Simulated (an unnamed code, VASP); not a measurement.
**AlHO2 in two plane-wave programs**

Aim: how closely do two programs agree when they are given the same cell, functional and k mesh? The structure shown is the end of the unnamed-code relaxation below.

Method: plane waves, with VASP 6.6.1 beside it; single point at PBE with D3(BJ) and single point at PBE, in the unnamed code.

### Step 1. The structure

It takes space group Cmc2_1 (No. 36, orthorhombic). The conventional cell has a = 2.876 Å, b = 11.961 Å, c = 3.722 Å, α = 90.00°, β = 90.00°, γ = 90.00°. Al has 6 O at 1.89 to 1.96 Å nearest. Nearest to O lie 2 H at 1.01 to 1.61 Å and 2 Al at 1.90 Å. Nearest to O lie 4 Al at 1.89 to 1.96 Å. H has 1 O at 1.01 Å nearest. Farther neighbours and most contacts between anions are not listed.

### Step 2. The unnamed code: relaxation, PBE with D3(BJ)

The unnamed code runs on its default PAW (the set named soft_2) files.

This run makes the geometry at which the two programs are then compared.

input.yaml

```yaml
crystal:
  lattice:
    - [1.438, -6.12, 0.0]
    - [1.438, 6.12, 0.0]
    - [0.0, 0.0, 3.709]
  atoms:
    - { symbol: Al, position: [0.6834, 0.3166, 0.75] }
    - { symbol: Al, position: [0.3166, 0.6834, 0.25] }
    - { symbol: O, position: [0.0818, 0.9182, 0.7344] }
    - { symbol: O, position: [0.9182, 0.0818, 0.2344] }
    - { symbol: O, position: [0.2901, 0.7099, 0.7313] }
    - { symbol: O, position: [0.7099, 0.2901, 0.2313] }
    - { symbol: H, position: [0.0202, 0.9798, 0.8804] }
    - { symbol: H, position: [0.9798, 0.0202, 0.3804] }
kpoints:
  mp_grid: { grid: [6, 6, 5] }
scf:
  occupations: { method: fermi_dirac, width: 0.05 }
hamiltonian:
  xc: pbe
  dispersion: d3bj
output:
  forces: true
  stress: true
relax:
  f_tol: 0.015
  max_steps: 150
  escape_saddle: false
  cell: { stress_tol: 0.1, fix: [] }
```

Started as:

```
dft run input.yaml --threads 4 --pin off --max-ram 6144MiB --backend cpu --events-out ev --progress --plain --runs-dir out
```

Numbers of over 12 decimals in the logs are rounded to 6 here.

Log:

```text
basis.fft_grid_basis auto: the FFT boxes are laid along the combinations [[1, 1, 0], [0, 1, 0], [0, 0, 1]] of the cell's own vectors, 2.876, 6.287 and 3.709 Å long. The dense box has 20×45×25 points. Along the cell's own vectors, as sized, it would have 45×45×25, 2.25 times as many. Of the 4 symmetry operations that the crystal satisfies within crystal.symmetry.tolerance (time reversal apart; of a slab, those that ke [...]
Engine: dft, aarch64-unknown-linux-gnu
Pseudopotentials: kind: paw
Pseudopotential: Al, paw, valence charge 3, recommended cutoff 420 eV (normal), Al.paw
Pseudopotential: O, paw, valence charge 6, recommended cutoff 420 eV (normal), O.paw
Pseudopotential: H, paw, valence charge 1, recommended cutoff 420 eV (normal), H.paw
Functional definition: PBE
  parameter kappa = 0.804
  parameter beta = 0.066725
  exchange = pbe_x(kappa = kappa, mu = beta*pi^2/3)
  correlation = pbe_c(beta = beta)
Crystal: 8 atoms, lattice volume = 65.283 Å³
Basis set: ecut = 420 eV, 1277 PW (Γ), FFT grids on a1+a2, a2, a3, exchange–correlation on 40×90×50 points (8 copies of the dense FFT grid, shifted against one another)
Bands: 24, of which v1, the nominal top of the filled ones, is band 16 counted from 1 (15 counted from 0)
Symmetry: 4 space group operations
Space group: Cmc21 (ITA 36), of the structure as read, at distance tolerance 4.0e-5 Å
k-points: 39 of 180 (time reversal used)
Non-local potential: Al, projectors of the file, l = 0: 2, l = 1: 2, l = 2: 1
Non-local potential: O, projectors of the file, l = 0: 2, l = 1: 2, l = 2: 1
Non-local potential: H, projectors of the file, l = 0: 2, l = 1: 1
PAW form: soft (Blöchl's): semilocal exchange-correlation on the pseudo side does not see the compensation charge
PAW one-centre angular grid: Al, 110 points (default); XC on 64 Gauss nodes
PAW one-centre angular grid: O, 110 points (default); XC on 64 Gauss nodes
PAW one-centre angular grid: H, 110 points (default); XC on 64 Gauss nodes
Initial density: superposition of atomic densities (neutral atoms: chi_scale 0, normalization atom), corrected by the library's trained network
Initial wavefunctions: pseudopotential atomic-orbital guess
Functional: x = pbe(κ = 0.804, μ = 0.219515), c = pbe(β = 0.066725)
SCF iter   1: F=—  HF=-3385.732291 eV  |F-HF|=—  |Δ(HF+E_count)|=         —  Δρ=1.89e-3  dr2=1.74e-3  ethr=1.77e-3  ⟨swp⟩=6.1  Hψ=4851  notcnv=0  defer=7
preconditioner: auto → none  [insulator: Δε(μ)=5.486 eV  Ē_g=18.156 eV  σ=0.050 eV  W_gap=1.00  n_scr=14 (ndim 8)  ℏωp=26.0 eV  f_vac=0.047  D(μ)=0.00/eV (n_scr^D=0)  ε∞_Penn≈3.1]
SCF iter   2: F=—  HF=-3385.732098 eV  |F-HF|=—  |Δ(HF+E_count)|=   1.93e-4  Δρ=1.03e-3  dr2=2.74e-4  ethr=5.45e-6  ⟨swp⟩=2.5  Hψ=1922  notcnv=0  defer=47
SCF iter   3: F=—  HF=-3385.731798 eV  |F-HF|=—  |Δ(HF+E_count)|=   2.99e-4  Δρ=4.59e-4  dr2=5.40e-5  ethr=8.58e-7  ⟨swp⟩=2.0  Hψ=1320  notcnv=0  defer=47
SCF iter   4: F=—  HF=-3385.731773 eV  |F-HF|=—  |Δ(HF+E_count)|=   2.57e-5  Δρ=1.61e-4  dr2=9.76e-6  ethr=1.69e-7  ⟨swp⟩=2.1  Hψ=1458  notcnv=0  defer=47
SCF iter   5: F=—  HF=-3385.731768 eV  |F-HF|=—  |Δ(HF+E_count)|=   4.98e-6  Δρ=4.12e-5  dr2=5.07e-7  ethr=3.05e-8  ⟨swp⟩=2.4  Hψ=1449  notcnv=0  defer=47
SCF iter   6: F=-3385.731768 eV  HF=-3385.731768 eV  |F-HF|=3.13e-8  |Δ(HF+E_count)|=   1.52e-7  Δρ=1.58e-5  dr2=7.30e-8  ethr=3.13e-10  ⟨swp⟩=5.5  Hψ=3304  notcnv=0
SCF 1 converged in 6 iterations: F = -3385.731768 eV  dr2 = 7.30e-8
  greatest PAW one-centre occupation: 0.863 electrons in one spin orbital (limit 2), on the O atom at site 3 (counted from 0), in its partial waves of l = 0
relax step   1: F+E_penalty+E_count = -3385.73176797 eV  Δ(F+E_penalty+E_count) = +0.000e0 eV  max|allowed force component| = 2.387e0 eV/Å  Δτ_max = 0.0000 Å  P = +5.999 GPa  Ω = 65.283 Å³  (6 SCF iters, dr2 threshold 1.00e-7 eV, accepted)
[...]
relax step   8: F+E_penalty+E_count = -3386.05798465 eV  Δ(F+E_penalty+E_count) = -1.153e-4 eV  max|allowed force component| = 8.464e-3 eV/Å  Δτ_max = 0.0013 Å  P = -0.052 GPa  Ω = 64.148 Å³  energy of the carried Pulay correction = +6.191e-3 eV  (5 SCF iters, dr2 threshold 1.65e-8 eV, accepted)
[...]
relax step   9: F+E_penalty+E_count = -3386.05289674 eV  Δ(F+E_penalty+E_count) = +5.088e-3 eV  max|allowed force component| = 8.067e-3 eV/Å  Δτ_max = 0.0000 Å  P = -0.188 GPa  Ω = 64.148 Å³  stress off target by 3.65e-1 GPa  SCF on the basis re-selected at this cell (its energy is not comparable with the rows above)  (6 SCF iters)
[...]
relax step  10: F+E_penalty+E_count = -3386.05371572 eV  Δ(F+E_penalty+E_count) = -8.190e-4 eV  max|allowed force component| = 7.023e-3 eV/Å  Δτ_max = 0.0032 Å  P = +0.010 GPa  Ω = 64.025 Å³  energy of the carried Pulay correction = +6.938e-4 eV  (4 SCF iters, dr2 threshold 3.33e-7 eV, accepted)
[...]
relax step  11: F+E_penalty+E_count = -3386.05311673 eV  Δ(F+E_penalty+E_count) = +5.990e-4 eV  max|allowed force component| = 6.806e-3 eV/Å  Δτ_max = 0.0000 Å  P = -0.001 GPa  Ω = 64.025 Å³  stress off target by 3.22e-2 GPa  SCF on the basis re-selected at this cell (its energy is not comparable with the rows above)  (5 SCF iters)
basis re-selected at this cell: Δ(F+E_penalty+E_count) = +5.990e-4 eV, ΔP = -0.011 GPa vs the last step (what re-selecting the basis moved, of the pressure what is left beyond the Pulay correction that the steps carried, after the strain that the cell walked since its last selection, with what the two solves' SCF thresholds leave and, on support functions, any second-order correction that the steps lacked; it is no m [...]
SCF converged after 5 iterations
Free energy (F): -3386.053117 eV
Harris-Foulkes:  -3386.053117 eV  (|F-HF|=3.41e-11)
Internal energy: -3386.053117 eV  (E = F + TS)
E sigma→0 (E₀):  -3386.053117 eV
Fermi energy:    8.018578 eV
--- Per-component energies (eV) ---
  E_band       = -52.700951
  E_kinetic    = 794.655249
  E_local      = -1612.399887  (includes V_loc(G=0)·N_el)
  E_nonlocal   = 213.367012
  E_hartree    = 585.645769
  E_xc         = -398.002373
  E_vxc        = -465.170981  (∫ρ·V_xc dr)
  E_paw        = -1570.624143  (= ΣΔE_a)
  E_vpaw       = -154.451700  (= ΣTr[D̂ρ^β])
  E_aug_tail   = 0.007868  (compensation charges beyond the density's cutoff)
  E_ewald      = -1397.482205
  E_disp       = -1.220406  (pairwise vdW)
  E_smearing   = -0.000000  (= −TS)
  E_closure    = -0.000000  (closes the sum)
  Σ components = -3386.053117   (vs F -3386.053117, Δ=0.00e0)
--- Forces (eV/Å), atoms counted from 1 ---
  atom   1  Al     0.00000000    -0.00680598    -0.00039603
  atom   2  Al     0.00000000     0.00680598    -0.00039603
  atom   3  O      0.00000000     0.00002028    -0.00136456
  atom   4  O      0.00000000    -0.00002028    -0.00136456
  atom   5  O     -0.00000000     0.00005457    -0.00012888
  atom   6  O     -0.00000000    -0.00005457    -0.00012888
  atom   7  H      0.00000000     0.00191748     0.00190428
  atom   8  H      0.00000000    -0.00191748     0.00190428
  max |Σ_I F_I| component: 2.96e-5 eV/Å
--- Stress (GPa, compression-positive) ---
        0.003660       0.000000       0.000000
        0.000000      -0.032183       0.000000
        0.000000       0.000000       0.024315
  P = ⅓ Tr σ = -0.0014 GPa (-0.014 kbar)
--- Relaxed structure (9 steps of the walk, 9 accepted, 2 SCFs on fresh bases) ---
  F+E_penalty+E_count = -3386.05311673 eV   max|allowed force component| = 6.806e-3 eV/Å   (the final SCF, on the basis selected at the relaxed cell)
  cell:  # Å, volume = 64.0249 Å³
    - [1.438222, -5.980585, 0.0]
    - [1.438222, 5.980585, 0.0]
    - [0.0, 0.0, 3.721767]
  atoms:
    - { symbol: Al, position: [0.680389, 0.319611, 0.726853] }
    - { symbol: Al, position: [0.319611, 0.680389, 0.226853] }
    - { symbol: O, position: [0.076698, 0.923302, 0.722335] }
    - { symbol: O, position: [0.923302, 0.076698, 0.222335] }
    - { symbol: O, position: [0.291516, 0.708484, 0.727365] }
    - { symbol: O, position: [0.708484, 0.291516, 0.227365] }
    - { symbol: H, position: [0.019016, 0.980984, 0.919547] }
    - { symbol: H, position: [0.980984, 0.019016, 0.419547] }
```

Run time: 12 s. Hardware: 4 threads of Arm Neoverse V2, shared host; peak memory 0.4 GiB.

### Step 3. VASP: single point, PBE with D3(BJ)

The same cell, functional, mesh and smearing now go to VASP, with its own data sets and cutoff.

Lines of VASP's logs that name or quote its potential files are left out.

INCAR

```
SYSTEM = AlHO2
PREC = Accurate
ENCUT = 520
EDIFF = 1E-06
NELM = 100
ISMEAR = -1
SIGMA = 0.05
LREAL = .FALSE.
ALGO = Normal
GGA = PE
IVDW = 12
NBANDS = 24
LORBIT = 11
LWAVE = .FALSE.
LCHARG = .FALSE.
KPAR = 2
ISIF = 2
```

POSCAR

```
AlHO2
1.0
    1.4382219255     -5.9805847054      0.0000000000
    1.4382219255      5.9805847054      0.0000000000
    0.0000000000      0.0000000000      3.7217672233
Al O H
2 4 2
Direct
    0.6803887642      0.3196112358      0.7268525620
    0.3196112358      0.6803887642      0.2268525620
    0.0766980778      0.9233019222      0.7223353169
    0.9233019222      0.0766980778      0.2223353169
    0.2915156667      0.7084843333      0.7273650659
    0.7084843333      0.2915156667      0.2273650659
    0.0190164881      0.9809835119      0.9195470552
    0.9809835119      0.0190164881      0.4195470552
```

KPOINTS

```
Automatic mesh
0
Gamma
6 6 5
0 0 0
```

PAW data sets: Al, O and H (PBE family, release 64).

Started as:

```
mpirun -np 2 vasp_std
```

Log:

```text
[banner, memory and clock lines left out]
running    2 mpi-ranks, on    1 nodes
 distrk:  each k-point on    1 cores,    2 groups
 distr:  one band on    1 cores,    1 groups

 POSCAR found type information on POSCAR AlO H
 POSCAR found :  3 types and       8 ions
 LDA part: xc-table for (Slater+PW92), standard interpolation
 POSCAR, INCAR and KPOINTS ok, starting setup
 FFT: planning ... GRIDC
 FFT: planning ... GRID_SOFT
 FFT: planning ... GRID
 WAVECAR not read
 entering main loop
       N       E                     dE             d eps       ncg     rms          rms(c)
DAV:   1     0.144766954848E+03    0.14477E+03   -0.16648E+04  1872   0.124E+03
DAV:   2    -0.496390189353E+02   -0.19441E+03   -0.18724E+03  2552   0.274E+02
DAV:   3    -0.578930827745E+02   -0.82541E+01   -0.82262E+01  2488   0.573E+01
DAV:   4    -0.579594618120E+02   -0.66379E-01   -0.66368E-01  2168   0.602E+00
DAV:   5    -0.579603451822E+02   -0.88337E-03   -0.88331E-03  2488   0.691E-01    0.143E+01
DAV:   6    -0.525136794738E+02    0.54467E+01   -0.17300E+01  2392   0.276E+01    0.485E+00
DAV:   7    -0.524811930654E+02    0.32486E-01   -0.68674E-01  2416   0.545E+00    0.283E+00
DAV:   8    -0.524599274762E+02    0.21266E-01   -0.93277E-02  2488   0.300E+00    0.610E-01
DAV:   9    -0.524620466197E+02   -0.21191E-02   -0.24218E-02  2472   0.142E+00    0.228E-01
DAV:  10    -0.524631742354E+02   -0.11276E-02   -0.31117E-03  2128   0.385E-01    0.131E-01
DAV:  11    -0.524635868525E+02   -0.41262E-03   -0.12150E-03  2152   0.247E-01    0.432E-02
DAV:  12    -0.524635900524E+02   -0.31999E-05   -0.12876E-04  2464   0.112E-01    0.187E-02
DAV:  13    -0.524635929821E+02   -0.29297E-05   -0.63139E-05  2296   0.641E-02    0.109E-02
DAV:  14    -0.524635926882E+02    0.29383E-06   -0.11657E-05  2136   0.311E-02    0.398E-03
DAV:  15    -0.524635928960E+02   -0.20780E-06   -0.14932E-06  1680   0.101E-02
   1 F= -.53683761E+02 E0= -.53683761E+02  d E =-.100853E-09
```

Parts of OUTCAR (step 3):

```text
ion  position               nearest neighbor table
   1  0.680  0.320  0.727-   6 1.89   6 1.89   3 1.90   3 1.90   5 1.96   5 1.96   2 2.88   2 2.88
                             2 2.88   2 2.88
   2  0.320  0.680  0.227-   5 1.89   5 1.89   4 1.90   4 1.90   6 1.96   6 1.96   1 2.88   1 2.88
                             1 2.88   1 2.88
   3  0.077  0.923  0.722-   7 1.01   1 1.90   1 1.90
   4  0.923  0.077  0.222-   8 1.01   2 1.90   2 1.90
   5  0.292  0.708  0.727-   2 1.89   2 1.89   1 1.96   1 1.96
   6  0.708  0.292  0.227-   1 1.89   1 1.89   2 1.96   2 1.96
   7  0.019  0.981  0.920-   3 1.01
   8  0.981  0.019  0.420-   4 1.01

  LATTYP: Found a base centered orthorhombic cell.
 ALAT       =     2.8764438510
 B/A-ratio  =     4.1583184065
 C/A-ratio  =     1.2938779326

 Subroutine GETGRP returns: Found  4 space group operations
 (whereof  2 operations were pure point group operations)

The static configuration has the point symmetry C_1h.
 The point group associated with its full space group is C_2v.

 Found     39 irreducible k-points:

   k-points           NKPTS =     39   k-points in BZ     NKDIM =     39   number of bands    NBANDS=     24

   dimension x,y,z NGX =    48 NGY =   48 NGZ =   28
   dimension x,y,z NGXF=    96 NGYF=   96 NGZF=   56

   ENCUT  =  520.0 eV  38.22 Ry    6.18 a.u.  11.44 11.44  6.92*2*pi/ulx,y,z

   NELECT =      32.0000    total number of electrons

 k-points in reciprocal lattice and weights: Automatic mesh
   0.00000000  0.00000000  0.00000000       0.006
   0.16666667  0.00000000  0.00000000       0.022
   0.33333333  0.00000000  0.00000000       0.022
   0.50000000  0.00000000  0.00000000       0.011
   0.16666667  0.16666667  0.00000000       0.011
   0.33333333  0.16666667  0.00000000       0.022
   0.50000000  0.16666667  0.00000000       0.022
  -0.33333333  0.16666667  0.00000000       0.022
  -0.16666667  0.16666667  0.00000000       0.011
[...]
-0.33333333  0.33333333  0.40000000       0.022
   0.50000000  0.50000000  0.40000000       0.011

 average (electrostatic) potential at core
       1 -74.1224       2 -74.1224       3 -70.3863       4 -70.3863       5 -69.4986
       6 -69.4986       7 -33.8328       8 -33.8328

 E-fermi :   4.7634

 k-point     1 :       0.0000    0.0000    0.0000
  band No.  band energies     occupation
    ...
     12       1.6575      2.00000
     13       2.4466      2.00000
     14       3.0007      2.00000
     15       3.0609      2.00000
     16       3.7419      2.00000
     17       9.1873      0.00000
     18      12.7733      0.00000
     19      13.2351      0.00000
     20      13.7518      0.00000
     21      15.6083      0.00000
    ...

 k-point     2 :       0.1667    0.0000    0.0000
  band No.  band energies     occupation
    ...
     12       1.7358      2.00000
     13       1.9223      2.00000
     14       2.7158      2.00000
     15       2.9831      2.00000
     16       3.1126      2.00000
     17      10.2481      0.00000
     18      13.4899      0.00000
     19      13.8016      0.00000
     20      14.2136      0.00000
     21      15.6798      0.00000
    ...

 k-point     3 :       0.3333    0.0000    0.0000
  band No.  band energies     occupation
    ...
     12       1.3673      2.00000
     13       1.5431      2.00000
     14       2.1989      2.00000
     15       2.6319      2.00000
     16       2.9625      2.00000
     17      12.0752      0.00000
     18      13.6561      0.00000
     19      14.1729      0.00000
     20      14.9633      0.00000
     21      15.2408      0.00000
    ...

 Edisp (eV)   -1.22017

  Total      -0.07318    -0.02298    -0.02297     0.00000     0.00000     0.00000
  in kB      -1.83123    -0.57510    -0.57470     0.00000     0.00000     0.00000
  external pressure =       -0.99 kB  Pullay stress =        0.00 kB

  energy-cutoff  :      520.00
  volume of cell :       64.02
      direct lattice vectors                 reciprocal lattice vectors
     1.438221925 -5.980584705  0.000000000     0.347651493 -0.083603866  0.000000000
     1.438221925  5.980584705  0.000000000     0.347651493  0.083603866  0.000000000
     0.000000000  0.000000000  3.721767223     0.000000000  0.000000000  0.268689561

 POSITION                                       TOTAL-FORCE (eV/Angst)
 -----------------------------------------------------------------------------------
      1.43822     -2.15766      2.70518         0.000000      0.012796     -0.013902
      1.43822      2.15766      0.84429         0.000000     -0.012796     -0.013902
      1.43822      5.06319      2.68836         0.000000     -0.058041     -0.052802
      1.43822     -5.06319      0.82748         0.000000      0.058041     -0.052802
      1.43822      2.49372      2.70708         0.000000     -0.000399     -0.002238
      1.43822     -2.49372      0.84620         0.000000      0.000399     -0.002238
      1.43822      5.75313      3.42234         0.000000      0.081806      0.068942
      1.43822     -5.75313      1.56146         0.000000     -0.081806      0.068942
 -----------------------------------------------------------------------------------
    total drift:                               -0.000000     -0.000000     -0.001162

  FREE ENERGIE OF THE ION-ELECTRON SYSTEM (eV)
  ---------------------------------------------------
  free  energy   TOTEN  =       -53.6837605517 eV

  energy  without entropy=      -53.6837605516  energy(sigma->0) =      -53.68376055

 total charge
# of ion       s       p       d       tot
------------------------------------------
    1        0.306   0.393   0.000   0.700
    2        0.306   0.393   0.000   0.700
    3        1.550   3.658   0.000   5.208
    4        1.550   3.658   0.000   5.208
    5        1.548   3.631   0.000   5.180
    6        1.548   3.631   0.000   5.180
    7        0.562   0.124   0.000   0.686
    8        0.562   0.124   0.000   0.686
--------------------------------------------------
tot          7.932  15.614   0.000  23.546

[... 3 further parts left out ...]
```

The run ends at a pressure of -0.10 GPa, with forces up to 0.11 eV/Å.

### Step 4. Comparison

Known differences besides the potentials themselves: the cutoff is 420 eV in the unnamed code and 520 eV in VASP; VASP leaves aspherical gradient terms in its spheres out (LASPH is not set), the unnamed code keeps them; the unnamed code's pressure holds a Pulay correction, VASP's none. Total energies have different zeros and are not compared.

The two programs side by side:

| quantity | unnamed code | VASP | difference |
| --- | --- | --- | --- |
| pressure (GPa) | 0.00 | -0.10 | +0.10 |
| gap on the k mesh (eV) | 5.449 | 5.441 | +0.008 |

Forces (eV/Å; atoms numbered as in POSCAR):

| atom | unnamed code x, y, z | VASP x, y, z |
| --- | --- | --- |
| Al1 | 0.000, -0.007, 0.000 | 0.000, 0.013, -0.014 |
| Al2 | 0.000, 0.007, 0.000 | 0.000, -0.013, -0.014 |
| O3 | 0.000, 0.000, -0.001 | 0.000, -0.058, -0.053 |
| O4 | 0.000, 0.000, -0.001 | 0.000, 0.058, -0.053 |
| O5 | 0.000, 0.000, 0.000 | 0.000, 0.000, -0.002 |
| O6 | 0.000, 0.000, 0.000 | 0.000, 0.000, -0.002 |
| H7 | 0.000, 0.002, 0.002 | 0.000, 0.082, 0.069 |
| H8 | 0.000, -0.002, 0.002 | 0.000, -0.082, 0.069 |

The forces differ by 38 meV/Å r.m.s., where the r.m.s. force is 0.002 eV/Å in the unnamed code and 0.039 eV/Å in VASP: the cell lies near the minimum of the unnamed code, so a percentage would say little (all taken over all components). A gap on the mesh is an upper bound, since the band edges may lie between its points.

### Step 5. Further runs

Further runs change the set-up of one program: the unnamed code's method, potentials or start, or VASP's data sets, cutoff or form of LDA. The table gives the unnamed code less VASP for each quantity, since a change that brings one quantity closer may part another.

| run | r.m.s. force difference (meV/Å) | pressure (GPa) | gap on the k mesh (eV) |
| --- | --- | --- | --- |
| as above | 38 | 0.098 | 0.0078 |
| VASP with the data sets Al_GW, O_GW and H_GW and a cutoff of 670 eV | 24 | 0.83 | -0.0011 |
| VASP with the data sets Al, O_h and H_h and a cutoff of 1230 eV | 7.0 | 0.37 | 0.0026 |

[end of part 1 of 2]

[Lines on the potential files, build, host, timing and source positions are cut from VASP's logs without a mark.]

[Logs are printed without paths, hosts, clocks, repeated set-up lines and the standing remarks that a program may print on its own settings, such as how far it seeks lower states.]

[Hosts, paths, dates, database ids (printed as entryN), source tags and the programs' standing remarks are cut or masked in the printed files.]
